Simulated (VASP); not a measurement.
# LaAg (Pm-3m) in VASP: a series of runs, part 2 of 3

VASP 6.6.1. Earlier steps stand in the parts before.

## 3. Electric field gradients, PBEsol (26.84 Å³/atom)

Input file INCAR:

```
SYSTEM = LaAg
PREC = Accurate
ENCUT = 520
EDIFF = 1E-8
ISMEAR = -1
SIGMA = 0.08
LREAL = .FALSE.
LASPH = .TRUE.
NELM = 100
ALGO = Normal
ISIF = 2
LWAVE = .FALSE.
LCHARG = .FALSE.
GGA = PS
LEFG = .TRUE.
NBANDS = 18
```

Input file KPOINTS:

```
regular mesh
0
G
  9 9 9
  0 0 0
```

Input file POSCAR:

```
LaAg
1.0
    3.7724917861      0.0000000000      0.0000000000
    0.0000000000      3.7724917861      0.0000000000
    0.0000000000      0.0000000000      3.7724917861
La Ag
1 1
Direct
    0.5000000000      0.5000000000      0.5000000000
    0.0000000000      0.0000000000      0.0000000000
```

Potentials or basis: VASP PAW PBE potentials, release 64 (La, Ag).

On the command line:

```bash
cat potpaw_PBE.64/La/POTCAR potpaw_PBE.64/Ag/POTCAR > POTCAR
mpirun -np 1 vasp_std > vasp.out
```

OUTCAR:

```text
SYSTEM = LaAg
   PREC = Accurate
   ENCUT = 520
   EDIFF = 1E-8
   ISMEAR = -1
   LREAL = .FALSE.
   LASPH = .TRUE.
   NELM = 100
   ISIF = 2
   GGA = PS

 ion  position               nearest neighbor table
   1  0.500  0.500  0.500-   2 3.27   2 3.27   2 3.27   2 3.27   2 3.27   2 3.27   2 3.27   2 3.27

   2  0.000  0.000  0.000-   1 3.27   1 3.27   1 3.27   1 3.27   1 3.27   1 3.27   1 3.27   1 3.27

  LATTYP: Found a simple cubic cell.
 ALAT       =     3.7724917861

  Lattice vectors:

 A1 = (   3.7724917861,   0.0000000000,   0.0000000000)
[... 717 lines left out ...]
  free  energy   TOTEN  =        -9.1273132831 eV

  energy  without entropy=       -9.0892211226  energy(sigma->0) =       -9.10826720

 Electric field gradients (V/A^2)
---------------------------------------------------------------------
 ion       V_xx      V_yy      V_zz      V_xy      V_xz      V_yz
---------------------------------------------------------------------
   1      -0.000    -0.000     0.000    -0.000     0.000    -0.000
   2      -0.000    -0.000    -0.000    -0.000    -0.000    -0.000
---------------------------------------------------------------------

 Electric field gradients after diagonalization (V/A^2)
 (convention: |V_zz| > |V_xx| > |V_yy|)
----------------------------------------------------------------------
 ion       V_xx      V_yy      V_zz     asymmetry (V_yy - V_xx)/ V_zz
----------------------------------------------------------------------
   1      -0.000    -0.000     0.000       0.415
   2      -0.000    -0.000    -0.000      -0.489
----------------------------------------------------------------------

           NMR quadrupolar parameters

 Cq : quadrupolar parameter    Cq=e*Q*V_zz/h
 eta: asymmetry parameters     (V_yy - V_xx)/ V_zz
 Q  : nuclear electric quadrupole moment in mb (millibarn)
----------------------------------------------------------------------
 ion       Cq(MHz)       eta       Q (mb)
----------------------------------------------------------------------
   1       0.000       0.415       1.000
   2      -0.000      -0.489       1.000
----------------------------------------------------------------------
```

It took 29 s on 1 thread of Intel Xeon Platinum 8488C (Sapphire Rapids), shared host; peak memory 0.19 GiB.

Results:

- Free energy: -9.1273 eV
- Pressure: -0.9 GPa
- Band gap on the k mesh: zero (bands 11 and 12 overlap by 2.13 eV)
- Largest electric field gradient by atom: zero within the noise of the run

Levels at points of the mesh, in eV from the Fermi level:
```
           k point  band 7  band 8  band 9  band 10  band 11  band 12  band 13  band 14  band 15  band 16
(0.00, 0.00, 0.00)   -5.25   -4.63   -4.63    -4.63     0.19     0.19     1.70     1.70     1.70     1.72
```

Caveat: the PAW data sets were made with another functional, which shifts forces and pressure a little; spin-orbit coupling is left out, which moves the levels of the heavy elements.

## 4. Electric field gradients, PBEsol (27.11 Å³/atom)

This run uses another cell than the first one, of 27.11 Å³/atom.

Input file INCAR:

```
SYSTEM = LaAg
ALGO = Normal
EDIFF = 1E-8
ENCUT = 520
GGA = PS
ISIF = 2
ISMEAR = -1
LASPH = .True.
LCHARG = .False.
LEFG = .True.
LREAL = .False.
LWAVE = .False.
NBANDS = 18
NELM = 60
PREC = Accurate
SIGMA = 0.08
```

Input file KPOINTS:

```
k-points
0
Gamma
  9 9 9
  0 0 0
```

Input file POSCAR:

```
LaAg
1.0
    3.7849013880      0.0000000000      0.0000000000
    0.0000000000      3.7849013880      0.0000000000
    0.0000000000      0.0000000000      3.7849013880
La Ag
1 1
Direct
    0.5000000000      0.5000000000      0.5000000000
    0.0000000000      0.0000000000      0.0000000000
```

Potentials or basis: VASP PAW PBE potentials, release 64 (La, Ag).

On the command line:

```bash
cat potpaw_PBE.64/La/POTCAR potpaw_PBE.64/Ag/POTCAR > POTCAR
mpirun -np 1 vasp_std > vasp.out
```

OUTCAR:

```text
SYSTEM = LaAg
   EDIFF = 1E-8
   ENCUT = 520
   GGA = PS
   ISIF = 2
   ISMEAR = -1
   LASPH = .True.
   LREAL = .False.
   NELM = 60
   PREC = Accurate

 ion  position               nearest neighbor table
   1  0.500  0.500  0.500-   2 3.28   2 3.28   2 3.28   2 3.28   2 3.28   2 3.28   2 3.28   2 3.28

   2  0.000  0.000  0.000-   1 3.28   1 3.28   1 3.28   1 3.28   1 3.28   1 3.28   1 3.28   1 3.28

  LATTYP: Found a simple cubic cell.
 ALAT       =     3.7849013880

  Lattice vectors:

 A1 = (   3.7849013880,   0.0000000000,   0.0000000000)
[... 717 lines left out ...]
  free  energy   TOTEN  =        -9.1234849699 eV

  energy  without entropy=       -9.0853730355  energy(sigma->0) =       -9.10442900

 Electric field gradients (V/A^2)
---------------------------------------------------------------------
 ion       V_xx      V_yy      V_zz      V_xy      V_xz      V_yz
---------------------------------------------------------------------
   1       0.000     0.000     0.000     0.000     0.000    -0.000
   2      -0.000    -0.000    -0.000    -0.000    -0.000     0.000
---------------------------------------------------------------------

 Electric field gradients after diagonalization (V/A^2)
 (convention: |V_zz| > |V_xx| > |V_yy|)
----------------------------------------------------------------------
 ion       V_xx      V_yy      V_zz     asymmetry (V_yy - V_xx)/ V_zz
----------------------------------------------------------------------
   1       0.000     0.000     0.000      -0.140
   2      -0.000    -0.000    -0.000      -0.264
----------------------------------------------------------------------

           NMR quadrupolar parameters

 Cq : quadrupolar parameter    Cq=e*Q*V_zz/h
 eta: asymmetry parameters     (V_yy - V_xx)/ V_zz
 Q  : nuclear electric quadrupole moment in mb (millibarn)
----------------------------------------------------------------------
 ion       Cq(MHz)       eta       Q (mb)
----------------------------------------------------------------------
   1       0.000      -0.140       1.000
   2      -0.000      -0.264       1.000
----------------------------------------------------------------------
```

OSZICAR:

```text
N       E                     dE             d eps       ncg     rms          rms(c)
DAV:   1     0.166620608418E+03    0.16662E+03   -0.90853E+03  1348   0.173E+03
DAV:   2     0.109067098263E+02   -0.15571E+03   -0.14549E+03  1526   0.246E+02
DAV:   3    -0.871603700398E+01   -0.19623E+02   -0.18606E+02  1890   0.117E+02
DAV:   4    -0.100513471133E+02   -0.13353E+01   -0.12732E+01  2276   0.248E+01
DAV:   5    -0.100927954941E+02   -0.41448E-01   -0.41311E-01  1722   0.369E+00    0.686E+00
DAV:   6    -0.929466187645E+01    0.79813E+00   -0.10929E+01  1996   0.251E+01    0.428E+00
DAV:   7    -0.914616757519E+01    0.14849E+00   -0.10184E+00  1968   0.775E+00    0.131E+00
DAV:   8    -0.912839721314E+01    0.17770E-01   -0.15937E-01  2194   0.263E+00    0.529E-01
DAV:   9    -0.912362282974E+01    0.47744E-02   -0.18761E-02  2006   0.111E+00    0.137E-01
DAV:  10    -0.912345007265E+01    0.17276E-03   -0.17687E-03  2228   0.344E-01    0.260E-02
DAV:  11    -0.912346510201E+01   -0.15029E-04   -0.98208E-05  2094   0.544E-02    0.224E-02
DAV:  12    -0.912348845073E+01   -0.23349E-04   -0.13934E-04  1966   0.915E-02    0.211E-02
DAV:  13    -0.912348388267E+01    0.45681E-05   -0.33695E-05  2350   0.495E-02    0.517E-03
DAV:  14    -0.912348525734E+01   -0.13747E-05   -0.11436E-05  2070   0.233E-02    0.431E-03
DAV:  15    -0.912348496400E+01    0.29333E-06   -0.23831E-06  2312   0.116E-02    0.106E-03
DAV:  16    -0.912348498429E+01   -0.20286E-07   -0.24896E-07  2158   0.396E-03    0.622E-04
DAV:  17    -0.912348496546E+01    0.18826E-07   -0.81716E-08  2088   0.206E-03    0.143E-04
DAV:  18    -0.912348496994E+01   -0.44724E-08   -0.79654E-09   974   0.709E-04
   1 F= -.91234850E+01 E0= -.91044290E+01  d E =-.381119E-01
```

stdout:

```text
POSCAR found type information on POSCAR LaAg
 POSCAR found :  2 types and       2 ions
 scaLAPACK will be used
 -----------------------------------------------------------------------------
|                                                                             |
|                                                                             |
|     You enforced a specific xc type in the INCAR file but a different       |
|     I HOPE YOU KNOW WHAT YOU ARE DOING!                                     |
|                                                                             |
 -----------------------------------------------------------------------------

 LDA part: xc-table for (Slater+PW92), standard interpolation
 POSCAR, INCAR and KPOINTS ok, starting setup
 FFT: planning ... GRIDC
 FFT: planning ... GRID_SOFT
 FFT: planning ... GRID
 WAVECAR not read
 entering main loop
ion   1

ion   2
```

Run time: 33 s. Hardware: 1 thread of Intel Xeon Platinum 8488C (Sapphire Rapids), shared host; peak memory 0.18 GiB.

Results:

```
Free energy                             : -9.1235 eV
Pressure                                : -1.5 GPa
Band gap on the k mesh                  : zero (bands 11 and 12 overlap by 2.09 eV)
Largest electric field gradient by atom : zero within the noise of the run
```

Levels at points of the mesh, in eV from the Fermi level:
| k point | band 9 | band 10 | band 11 | band 12 | band 13 | band 14 |
| --- | --- | --- | --- | --- | --- | --- |
| (0.00, 0.00, 0.00) | -4.61 | -4.61 | 0.19 | 0.19 | 1.67 | 1.67 |

Caveat: the PAW data sets were made with another functional, which shifts forces and pressure a little; spin-orbit coupling is left out, which moves the levels of the heavy elements.

(Part 2 of 3 ends here.)
